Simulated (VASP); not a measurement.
## BN: gap on the k-mesh against volume scale, fitted and tested on a withheld row

System: BN, 2 B and 2 N in the cell, space group P6_3/mmc. From the study “BN: structure and properties in VASP”.

Method: LDA; plane waves and PAW (B, N) (VASP 6.6.1). Settings shared by all rows: PAW datasets (B, N), PAW release LDA 64, 10×10×4 k-mesh, ENCUT 520 eV, ISMEAR 0, SIGMA 0.05 eV. The other levels ran on the cell relaxed with LDA, and without spin-orbit coupling unless named. Semilocal functionals usually underestimate gaps. The bonds form layers, and without a dispersion term the spacing between them, and what depends on it, is unreliable. No search among competing phases was made, and a listed structure need not be the one stable at ambient conditions. All values are for a static lattice at zero temperature.

Computed values, one withheld:

```csv
volume scale,gap on the k-mesh (eV)
0.94,4.0510
0.96,4.0347
0.98,?
1,4.0006
1.02,3.9827
1.04,3.9644
1.06,3.9458
```

Fit the rows given and predict the gap on the k-mesh at volume scale = 0.98.

**Law.** While the same band edges bound the gap, it moves smoothly with the deformation; a parabola in u = ln(V/1) holds the slope and its change. In symbols, E_g = c0 + c1 u + c2 u², with gap on the k-mesh in eV.

**Fit.** Least squares on 6 rows gives c0 = 4.00054, c1 = -0.879573 and c2 = -1.03756.

```csv
volume scale,u,computed,fit,computed − fit
0.94,-0.061875,4.0510,4.05099,0.00001
0.96,-0.040822,4.0347,4.03472,-0.00002
1,0,4.0006,4.00054,0.00006
1.02,0.019803,3.9827,3.98272,-0.00002
1.04,0.039221,3.9644,3.96445,-0.00005
1.06,0.058269,3.9458,3.94577,0.00003
```

The slope at u = 0 is -0.88 eV per unit of ln V, the volume deformation potential of the gap.

**Prediction.** At volume scale = 0.98, u = -0.020203, so the law predicts 4.01789 eV. The computed value is 4.0180 eV, 0.00011 above the prediction (under 0.1 % of it). The row lies between fitted rows, so this is an interpolation. The miss is 3.2 times the rms residual of the fit, 0.00004.

Wall times in the study that this comes from, which may hold more runs than are used here (VASP, SCF, LDA, BN, 4 atoms, k-mesh 10×10×4, cutoff 520 eV): 7 runs, 6.8 to 9.4 s each, on 4 MPI ranks of Intel Xeon Platinum 8259CL at 2.50GHz (Skylake/Cascade Lake), shared host.

[Lines on the potential files, build, host, timing and source positions are cut from VASP's logs without a mark.]

[Logs are printed without paths, hosts, clocks, repeated set-up lines and the standing remarks that a program may print on its own settings, such as how far it seeks lower states.]

[Hosts, paths, dates, database ids (printed as entryN), source tags and the programs' standing remarks are cut or masked in the printed files.]

[A measured line is paired with the nearest computed mode of its activity, which favours agreement.]

[In band tables of VASP the shares of atoms and orbitals are scaled to a sum of 1 inside the atoms' spheres.]
